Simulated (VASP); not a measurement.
# SiTe2 (P-3m1) in VASP: a series of runs

The runs below take SiTe2 through single point, with PBEsol.

Everything below comes from runs of VASP 6.6.1. Logs are shortened: lines on timing, memory, paths and dates and some standing lists are left out, and cuts for length are marked.

**1. The crystal as given**

It takes space group P-3m1 (No. 164, trigonal). The conventional cell has a = 3.800 Å, b = 3.800 Å, c = 7.079 Å, α = 90.00°, β = 90.00°, γ = 120.00°. Around Te (site symmetry 3m) lie 3 Si at 2.72 Å. Around Si (site symmetry -3m) lie 6 Te at 2.72 Å.

The cell comes from a database or a generator and needn't be the stable form of this composition.

**2. Single point, PBEsol, spin-orbit coupling, no magnetisation**

Contents of INCAR:

```
ALGO = Normal ; EDIFF = 1E-7
ENCUT = 250 ; GGA = PS
GGA_COMPAT = False ; ISIF = 2
ISMEAR = 0 ; LASPH = True
LCHARG = False ; LNONCOLLINEAR = True
LORBIT = 11 ; LREAL = False
LSORBIT = True ; LWAVE = False
MAGMOM = 0 0 0 0 0 0 0 0 0 ; NBANDS = 32
NELM = 100 ; PREC = Accurate
SIGMA = 0.02
```

Contents of KPOINTS:

```
k-points
0
Gamma
  8 8 4
```

Contents of POSCAR:

```
SiTe2
1.0
    3.8004703723      0.0000000000      0.0000000000
   -1.9002351861      3.2913038887      0.0000000000
    0.0000000000      0.0000000000      7.0790864000
Te Si
2 1
Direct
    0.6666666667      0.3333333333      0.2265916000
    0.3333333333      0.6666666667      0.7734084000
    0.0000000000      0.0000000000      0.0000000000
```

Potentials or basis: VASP PAW PBE potentials, release 64 (Te, Si).

Command:

```bash
> cat potpaw_PBE.64/Te/POTCAR potpaw_PBE.64/Si/POTCAR > POTCAR
> mpirun -np 1 vasp_ncl > vasp.out
```

OUTCAR:

```text
EDIFF = 1E-7
   ENCUT = 250
   GGA = PS
   ISIF = 2
   ISMEAR = 0
   LASPH = True
   LNONCOLLINEAR = True
   LORBIT = 11
   LREAL = False
   LSORBIT = True
   NELM = 100
   PREC = Accurate

 Found     35 irreducible k-points:

 Following reciprocal coordinates:
            Coordinates               Weight
  0.000000  0.000000  0.000000      1.000000
  0.125000 -0.000000  0.000000      6.000000
  0.250000 -0.000000  0.000000      6.000000
  0.375000 -0.000000  0.000000      6.000000
  0.500000 -0.000000  0.000000      3.000000
  0.125000  0.125000  0.000000      6.000000
   k-points           NKPTS =     35   k-points in BZ     NKDIM =     35   number of bands    NBANDS=     32
   number of dos      NEDOS =    301   number of ions     NIONS =      3
   total plane-waves  NPLWV =  16000
   dimension x,y,z NGX =    20 NGY =   20 NGZ =   40
   dimension x,y,z NGXF=    40 NGYF=   40 NGZF=   80
   ions per type =               2   1
   NGX,Y,Z   is equivalent  to a cutoff of   8.75,  8.75,  9.39 a.u.
   NGXF,Y,Z  is equivalent  to a cutoff of  17.50, 17.50, 18.79 a.u.
 SYSTEM =  unknown system
   PREC   = accura    normal or accurate (medium, high low for compatibility)
   ISTART =      0    job   : 0-new  1-cont  2-samecut
   ICHARG =      2    charge: 1-file 2-atom 10-const
   ISPIN  =      1    spin polarized calculation?
   LNONCOLLINEAR =      T non collinear calculations
   LSORBIT =      T    spin-orbit coupling
   LASPH  =      T    aspherical Exc in radial PAW
   ENCUT  =  250.0 eV  18.37 Ry    4.29 a.u.   4.90  4.90  9.13*2*pi/ulx,y,z
   NELM   =    100;   NELMIN=  2; NELMDL= -5     # of ELM steps
   EDIFF  = 0.1E-06   stopping-criterion for ELM
   LREAL  =      F    real-space projection
   EDIFFG = 0.1E-05   stopping-criterion for IOM
   NSW    =      0    number of steps for IOM
   IBRION =     -1    ionic relax: 0-MD 1-quasi-New 2-CG
   NFREE  =      0    steps in history (QN), initial steepest desc. (CG)
   ISIF   =      2    stress and relaxation
   ISYM   =      2    0-nonsym 1-usesym 2-fastsym
   POTIM  = 0.5000    time-step for ionic-motion
   TEBEG  =    0.0;   TEEND  =   0.0 temperature during run
   PSTRESS=    0.0 pullay stress
   NELECT =      16.0000    total number of electrons
   NUPDOWN=      -1.0000    fix difference up-down
   EMIN   =  10.00;   EMAX   =-10.00  energy-range for DOS
   EFERMI =   0.00;   METHOD = LEGACY
   ISMEAR =     0;   SIGMA  =   0.02  broadening in eV -4-tet -1-fermi 0-gaus
   EFERMI_NEDOS =   21; number of points for ismear=-14 and -15
   IALGO  =     38    algorithm
   IMIX   =      4    mixing-type and parameters
     AMIX     =   0.40;   BMIX     =  1.00
[... 237 lines left out ...]
  Total       -1.0492727     -1.0492727      0.0834838     -0.0000000      0.0000000      0.0000000
  in kB      -18.9852545    -18.9852545      1.5105334     -0.0000000      0.0000000      0.0000000
  external PRESSURE =     -12.1533252 kB  Pullay stress =       0.0000000 kB

 VOLUME and BASIS-vectors are now :
 -----------------------------------------------------------------------------
  energy-cutoff  :      250.00
  volume of cell :       88.55
      direct lattice vectors                 reciprocal lattice vectors
     3.800470372  0.000000000  0.000000000     0.263125325  0.151915477  0.000000000
    -1.900235186  3.291303889  0.000000000     0.000000000  0.303830954  0.000000000
     0.000000000  0.000000000  7.079086400     0.000000000  0.000000000  0.141261166

 POSITION                                       TOTAL-FORCE (eV/Angst)
 -----------------------------------------------------------------------------------
      1.90024      1.09710      1.60406        -0.000000      0.000000      0.170535
     -0.00000      2.19420      5.47502         0.000000     -0.000000     -0.170535
      0.00000      0.00000      0.00000        -0.000000      0.000000      0.000000
 -----------------------------------------------------------------------------------
    total drift:                                0.000000      0.000000     -0.000000

  FREE ENERGIE OF THE ION-ELECTRON SYSTEM (eV)
  ---------------------------------------------------
  free  energy   TOTEN  =       -12.9434260334 eV

  energy  without entropy=      -12.9431764451  energy(sigma->0) =      -12.94330124

 Spin-Orbit-Coupling matrix elements

 Ion:    1  E_soc:     -0.2260474
 l=   1
     0.0000000    -0.0366203    -0.0394661
    -0.0366203     0.0000000    -0.0366203
    -0.0394661    -0.0366203     0.0000000
 l=   2
     0.0000000    -0.0000243     0.0000000    -0.0000243    -0.0001235
    -0.0000243     0.0000000    -0.0000508     0.0000050    -0.0000243
     0.0000000    -0.0000508     0.0000000    -0.0000508     0.0000000
    -0.0000243     0.0000050    -0.0000508     0.0000000    -0.0000243
    -0.0001235    -0.0000243     0.0000000    -0.0000243     0.0000000
 l=   3
     0.0000000     0.0000000     0.0000000     0.0000000     0.0000000     0.0000000     0.0000000
     0.0000000     0.0000000     0.0000000     0.0000000     0.0000000     0.0000000     0.0000000
     0.0000000     0.0000000     0.0000000     0.0000000     0.0000000     0.0000000     0.0000000
     0.0000000     0.0000000     0.0000000     0.0000000     0.0000000     0.0000000     0.0000000
[... 29 lines left out ...]
 l=   2
     0.0000000     0.0000000     0.0000000     0.0000000     0.0000000
     0.0000000     0.0000000     0.0000000     0.0000000     0.0000000
     0.0000000     0.0000000     0.0000000     0.0000000     0.0000000
     0.0000000     0.0000000     0.0000000     0.0000000     0.0000000
     0.0000000     0.0000000     0.0000000     0.0000000     0.0000000
 l=   3
     0.0000000     0.0000000     0.0000000     0.0000000     0.0000000     0.0000000     0.0000000
     0.0000000     0.0000000     0.0000000     0.0000000     0.0000000     0.0000000     0.0000000
     0.0000000     0.0000000     0.0000000     0.0000000     0.0000000     0.0000000     0.0000000
     0.0000000     0.0000000     0.0000000     0.0000000     0.0000000     0.0000000     0.0000000
     0.0000000     0.0000000     0.0000000     0.0000000     0.0000000     0.0000000     0.0000000
     0.0000000     0.0000000     0.0000000     0.0000000     0.0000000     0.0000000     0.0000000
     0.0000000     0.0000000     0.0000000     0.0000000     0.0000000     0.0000000     0.0000000

 total charge

# of ion       s       p       d       tot
------------------------------------------
    1        1.399   1.926   0.041   3.367
    2        1.399   1.926   0.041   3.367
    3        0.776   0.734   0.000   1.510
--------------------------------------------------
tot          3.574   4.586   0.083   8.243

 magnetization (x)

# of ion       s       p       d       tot
------------------------------------------
    1        0.000  -0.000   0.000  -0.000
    2        0.000  -0.000   0.000  -0.000
    3       -0.000  -0.000   0.000  -0.000
--------------------------------------------------
tot         -0.000  -0.000   0.000  -0.000

 magnetization (y)

# of ion       s       p       d       tot
------------------------------------------
    1        0.000  -0.000   0.000  -0.000
    2        0.000   0.000   0.000   0.000
    3        0.000   0.000   0.000   0.000
--------------------------------------------------
tot          0.000   0.000   0.000   0.000

 magnetization (z)

# of ion       s       p       d       tot
------------------------------------------
    1        0.000   0.000   0.000   0.000
    2        0.000   0.000   0.000   0.000
    3       -0.000  -0.000   0.000  -0.000
--------------------------------------------------
tot         -0.000  -0.000   0.000  -0.000
```

OSZICAR:

```text
N       E                     dE             d eps       ncg     rms          rms(c)
DAV:   1     0.362193702537E+02    0.36219E+02   -0.36273E+03  2240   0.446E+02
DAV:   2    -0.101977511419E+02   -0.46417E+02   -0.43856E+02  2880   0.104E+02
DAV:   3    -0.129749711995E+02   -0.27772E+01   -0.27494E+01  2880   0.256E+01
DAV:   4    -0.130324559446E+02   -0.57485E-01   -0.57476E-01  2960   0.422E+00
DAV:   5    -0.130328520241E+02   -0.39608E-03   -0.39607E-03  2944   0.367E-01    0.992E+00
DAV:   6    -0.129654108197E+02    0.67441E-01   -0.32645E-02  2600   0.134E+00    0.559E+00
DAV:   7    -0.129458699702E+02    0.19541E-01   -0.22430E-02  2760   0.836E-01    0.301E+00
DAV:   8    -0.129435258946E+02    0.23441E-02   -0.53222E-03  2776   0.393E-01    0.418E-01
DAV:   9    -0.129434134150E+02    0.11248E-03   -0.41801E-04  2560   0.139E-01    0.172E-01
DAV:  10    -0.129434197627E+02   -0.63478E-05   -0.15584E-04  2680   0.668E-02    0.530E-02
DAV:  11    -0.129434244123E+02   -0.46496E-05   -0.14421E-05  2784   0.188E-02    0.191E-02
DAV:  12    -0.129434253974E+02   -0.98503E-06   -0.11971E-06  2632   0.594E-03    0.540E-03
DAV:  13    -0.129434257487E+02   -0.35134E-06   -0.11757E-06  2608   0.547E-03    0.389E-03
DAV:  14    -0.129434259488E+02   -0.20011E-06   -0.22997E-07  2608   0.230E-03    0.219E-03
DAV:  15    -0.129434260334E+02   -0.84632E-07   -0.72140E-08  2304   0.144E-03
   1 F= -.12943426E+02 E0= -.12943301E+02  d E =-.249588E-03  mag=    -0.0000     0.0000    -0.0000
```

Wall time 47 s (1 thread of Intel Xeon Platinum 8559C (Emerald Rapids), shared host); peak memory 0.23 GiB.

The run converged, but some of its settings lie outside the range that counts as converged, so its numbers aren't taken as properties of the crystal.

Results:

- Free energy: -12.9434 eV
- Largest force: 0.171 eV/Å
- Valence electrons inside the program's atomic spheres: Te 3.37; Si 1.51

Caveat: the cutoff is under 1.25 times the usual one of these potentials, so pressure, stress and relaxed cells hold a basis-set (Pulay) error; the PAW data sets were made with another functional, which shifts forces and pressure a little; this functional lacks dispersion, which binds the layers, so the pressure and a relaxed spacing across them are unreliable.

**3. Single point, PBEsol, spin-orbit coupling, no magnetisation**

INCAR: that of step 2 with these lines changed.

```diff
@@ -1,3 +1,3 @@
 ALGO = Normal ; EDIFF = 1E-7
-ENCUT = 250 ; GGA = PS
+ENCUT = 350 ; GGA = PS
 GGA_COMPAT = False ; ISIF = 2
```

Contents of KPOINTS:

```
k-points
0
Gamma
  7 7 4
```

POSCAR is that of step 2.

Potentials or basis: VASP PAW PBE potentials, release 64 (Te, Si).

Command:

```bash
> cat potpaw_PBE.64/Te/POTCAR potpaw_PBE.64/Si/POTCAR > POTCAR
> mpirun -np 1 vasp_ncl > vasp.out
```

OUTCAR:

```text
EDIFF = 1E-7
   ENCUT = 350
   GGA = PS
   ISIF = 2
   ISMEAR = 0
   LASPH = True
   LNONCOLLINEAR = True
   LORBIT = 11
   LREAL = False
   LSORBIT = True
   NELM = 100
   PREC = Accurate

 Found     28 irreducible k-points:

 Following reciprocal coordinates:
            Coordinates               Weight
  0.000000  0.000000  0.000000      1.000000
  0.142857  0.000000  0.000000      6.000000
  0.285714 -0.000000  0.000000      6.000000
  0.428571 -0.000000  0.000000      6.000000
  0.142857  0.142857  0.000000      6.000000
  0.285714  0.142857  0.000000     12.000000
   k-points           NKPTS =     28   k-points in BZ     NKDIM =     28   number of bands    NBANDS=     32
   number of dos      NEDOS =    301   number of ions     NIONS =      3
   total plane-waves  NPLWV =  27648
   dimension x,y,z NGX =    24 NGY =   24 NGZ =   48
   dimension x,y,z NGXF=    48 NGYF=   48 NGZF=   96
   ions per type =               2   1
   NGX,Y,Z   is equivalent  to a cutoff of  10.50, 10.50, 11.27 a.u.
   NGXF,Y,Z  is equivalent  to a cutoff of  21.00, 21.00, 22.54 a.u.
 SYSTEM =  unknown system
   PREC   = accura    normal or accurate (medium, high low for compatibility)
   ISTART =      0    job   : 0-new  1-cont  2-samecut
   ICHARG =      2    charge: 1-file 2-atom 10-const
   ISPIN  =      1    spin polarized calculation?
[... 304 lines left out ...]
     0.0000000     0.0000000     0.0000000     0.0000000     0.0000000     0.0000000     0.0000000
     0.0000000     0.0000000     0.0000000     0.0000000     0.0000000     0.0000000     0.0000000
     0.0000000     0.0000000     0.0000000     0.0000000     0.0000000     0.0000000     0.0000000
     0.0000000     0.0000000     0.0000000     0.0000000     0.0000000     0.0000000     0.0000000
[... 29 lines left out ...]
 l=   2
     0.0000000     0.0000000     0.0000000     0.0000000     0.0000000
     0.0000000     0.0000000     0.0000000     0.0000000     0.0000000
     0.0000000     0.0000000     0.0000000     0.0000000     0.0000000
     0.0000000     0.0000000     0.0000000     0.0000000     0.0000000
     0.0000000     0.0000000     0.0000000     0.0000000     0.0000000
 l=   3
     0.0000000     0.0000000     0.0000000     0.0000000     0.0000000     0.0000000     0.0000000
     0.0000000     0.0000000     0.0000000     0.0000000     0.0000000     0.0000000     0.0000000
     0.0000000     0.0000000     0.0000000     0.0000000     0.0000000     0.0000000     0.0000000
     0.0000000     0.0000000     0.0000000     0.0000000     0.0000000     0.0000000     0.0000000
     0.0000000     0.0000000     0.0000000     0.0000000     0.0000000     0.0000000     0.0000000
     0.0000000     0.0000000     0.0000000     0.0000000     0.0000000     0.0000000     0.0000000
     0.0000000     0.0000000     0.0000000     0.0000000     0.0000000     0.0000000     0.0000000

 total charge

# of ion       s       p       d       tot
------------------------------------------
    1        1.398   1.926   0.041   3.366
    2        1.398   1.926   0.041   3.366
    3        0.772   0.725   0.000   1.497
--------------------------------------------------
tot          3.569   4.577   0.083   8.228

 magnetization (x)

# of ion       s       p       d       tot
------------------------------------------
    1        0.000   0.000   0.000   0.000
    2        0.000   0.000  -0.000   0.000
    3        0.000   0.000   0.000   0.000
--------------------------------------------------
tot          0.000   0.000  -0.000   0.000

 magnetization (y)

# of ion       s       p       d       tot
------------------------------------------
    1       -0.000   0.000   0.000  -0.000
    2        0.000   0.000   0.000   0.000
    3        0.000  -0.000   0.000  -0.000
--------------------------------------------------
tot          0.000  -0.000   0.000  -0.000

 magnetization (z)

# of ion       s       p       d       tot
------------------------------------------
    1        0.000   0.000   0.000   0.000
    2        0.000   0.000   0.000   0.000
    3       -0.000   0.000   0.000  -0.000
--------------------------------------------------
tot         -0.000   0.000   0.000  -0.000
```

OSZICAR:

```text
N       E                     dE             d eps       ncg     rms          rms(c)
DAV:   1     0.466504711842E+02    0.46650E+02   -0.44404E+03  1792   0.581E+02
DAV:   2    -0.931213174325E+01   -0.55963E+02   -0.52651E+02  2288   0.118E+02
DAV:   3    -0.129819842280E+02   -0.36699E+01   -0.36261E+01  2328   0.300E+01
DAV:   4    -0.130621122411E+02   -0.80128E-01   -0.80095E-01  2360   0.515E+00
DAV:   5    -0.130630987801E+02   -0.98654E-03   -0.98652E-03  2304   0.598E-01    0.975E+00
DAV:   6    -0.129926885068E+02    0.70410E-01   -0.32898E-02  2096   0.139E+00    0.550E+00
DAV:   7    -0.129728540088E+02    0.19834E-01   -0.23299E-02  2232   0.865E-01    0.298E+00
DAV:   8    -0.129704407086E+02    0.24133E-02   -0.57364E-03  2192   0.411E-01    0.436E-01
DAV:   9    -0.129703119026E+02    0.12881E-03   -0.47268E-04  2080   0.151E-01    0.173E-01
DAV:  10    -0.129703150292E+02   -0.31265E-05   -0.17120E-04  2160   0.710E-02    0.571E-02
DAV:  11    -0.129703194267E+02   -0.43975E-05   -0.14496E-05  2288   0.201E-02    0.214E-02
DAV:  12    -0.129703208606E+02   -0.14339E-05   -0.17086E-06  2136   0.737E-03    0.567E-03
DAV:  13    -0.129703212771E+02   -0.41647E-06   -0.13709E-06  2104   0.592E-03    0.439E-03
DAV:  14    -0.129703214901E+02   -0.21301E-06   -0.23371E-07  2080   0.235E-03    0.257E-03
DAV:  15    -0.129703215634E+02   -0.73381E-07   -0.10481E-07  1928   0.174E-03
   1 F= -.12970322E+02 E0= -.12970013E+02  d E =-.616323E-03  mag=     0.0000     0.0000    -0.0000
```

stdout:

```text
POSCAR found type information on POSCAR TeSi
 POSCAR found :  2 types and       3 ions
 scaLAPACK will be used
 -----------------------------------------------------------------------------
|                                                                             |
|                                                                             |
|     You enforced a specific xc type in the INCAR file but a different       |
|     I HOPE YOU KNOW WHAT YOU ARE DOING!                                     |
|                                                                             |
 -----------------------------------------------------------------------------

 LDA part: xc-table for (Slater+PW92), standard interpolation
 POSCAR, INCAR and KPOINTS ok, starting setup
 FFT: planning ... GRIDC
 FFT: planning ... GRID_SOFT
 FFT: planning ... GRID
 WAVECAR not read
 entering main loop
```

Wall time 74 s (1 thread of Intel Xeon Platinum 8559C (Emerald Rapids), shared host); peak memory 0.3 GiB.

The run converged, but some of its settings lie outside the range that counts as converged, so its numbers aren't taken as properties of the crystal.

Results:

```yaml
Free_energy: -12.9703 eV
Pressure: -1.2 GPa
Largest_force: 0.109 eV/Å
Valence_electrons_inside_the_program's_atomic_spheres: Te 3.37; Si 1.50
```

Caveat: the PAW data sets were made with another functional, which shifts forces and pressure a little; this functional lacks dispersion, which binds the layers, so the pressure and a relaxed spacing across them are unreliable.

**4. Single point, PBEsol, spin-orbit coupling, no magnetisation**

INCAR: that of step 3 with these lines changed.

```diff
@@ -8,3 +8,3 @@
 MAGMOM = 0 0 0 0 0 0 0 0 0 ; NBANDS = 32
-NELM = 100 ; PREC = Accurate
+NELM = 100 ; PREC = Normal
 SIGMA = 0.02
```

KPOINTS is that of step 3.

POSCAR is that of step 3.

Command:

```bash
> cat potpaw_PBE.64/Te/POTCAR potpaw_PBE.64/Si/POTCAR > POTCAR
> mpirun -np 1 vasp_ncl > vasp.out
```

It took 33 s on 1 thread of Intel Xeon Platinum 8559C (Emerald Rapids), shared host; peak memory 0.21 GiB.

The run converged, but some of its settings lie outside the range that counts as converged, so its numbers aren't taken as properties of the crystal.

Results:

| Quantity | Value |
| --- | --- |
| Free energy | -12.9703 eV |
| Pressure | -1.2 GPa |
| Largest force | 0.109 eV/Å |
| Valence electrons inside the program's atomic spheres | Te 3.37; Si 1.50 |

Caveat: the PAW data sets were made with another functional, which shifts forces and pressure a little; this functional lacks dispersion, which binds the layers, so the pressure and a relaxed spacing across them are unreliable.

**5. Single point, PBEsol, spin-orbit coupling, no magnetisation**

Contents of INCAR:

```
ALGO = Normal ; EDIFF = 1E-7
ENCUT = 300 ; GGA = PS
GGA_COMPAT = False ; ISIF = 2
ISMEAR = 0 ; LASPH = True
LCHARG = False ; LNONCOLLINEAR = True
LORBIT = 11 ; LREAL = False
LSORBIT = True ; LWAVE = False
MAGMOM = 0 0 0 0 0 0 0 0 0 ; NBANDS = 32
NELM = 100 ; PREC = Accurate
SIGMA = 0.02
```

Contents of KPOINTS:

```
k-points
0
Gamma
  8 8 4
```

POSCAR is that of step 4.

Command:

```bash
> cat potpaw_PBE.64/Te/POTCAR potpaw_PBE.64/Si/POTCAR > POTCAR
> mpirun -np 1 vasp_ncl > vasp.out
```

Run time: 60 s. Hardware: 1 thread of Intel Xeon Platinum 8559C (Emerald Rapids), shared host; peak memory 0.28 GiB.

The run converged, but some of its settings lie outside the range that counts as converged, so its numbers aren't taken as properties of the crystal.

Results:

| Quantity | Value |
| --- | --- |
| Free energy | -12.9531 eV |
| Pressure | -1.2 GPa |
| Largest force | 0.163 eV/Å |
| Valence electrons inside the program's atomic spheres | Te 3.37; Si 1.50 |

Caveat: the cutoff is under 1.25 times the usual one of these potentials, so pressure, stress and relaxed cells hold a basis-set (Pulay) error; the PAW data sets were made with another functional, which shifts forces and pressure a little; this functional lacks dispersion, which binds the layers, so the pressure and a relaxed spacing across them are unreliable.

**6. For comparison**

An earlier run on the cell as given: functional PBEsol; potentials or basis VASP PAW PBE potentials, release 64 (Te, Si); cutoff 520 eV; k mesh 8 × 8 × 4; occupations fermi-dirac, width 0.05 eV; no spin polarisation.

- Pressure: -1.4 GPa
- Largest force: 0.112 eV/Å
- Band gap on the k mesh: none (metal or under the smearing width)
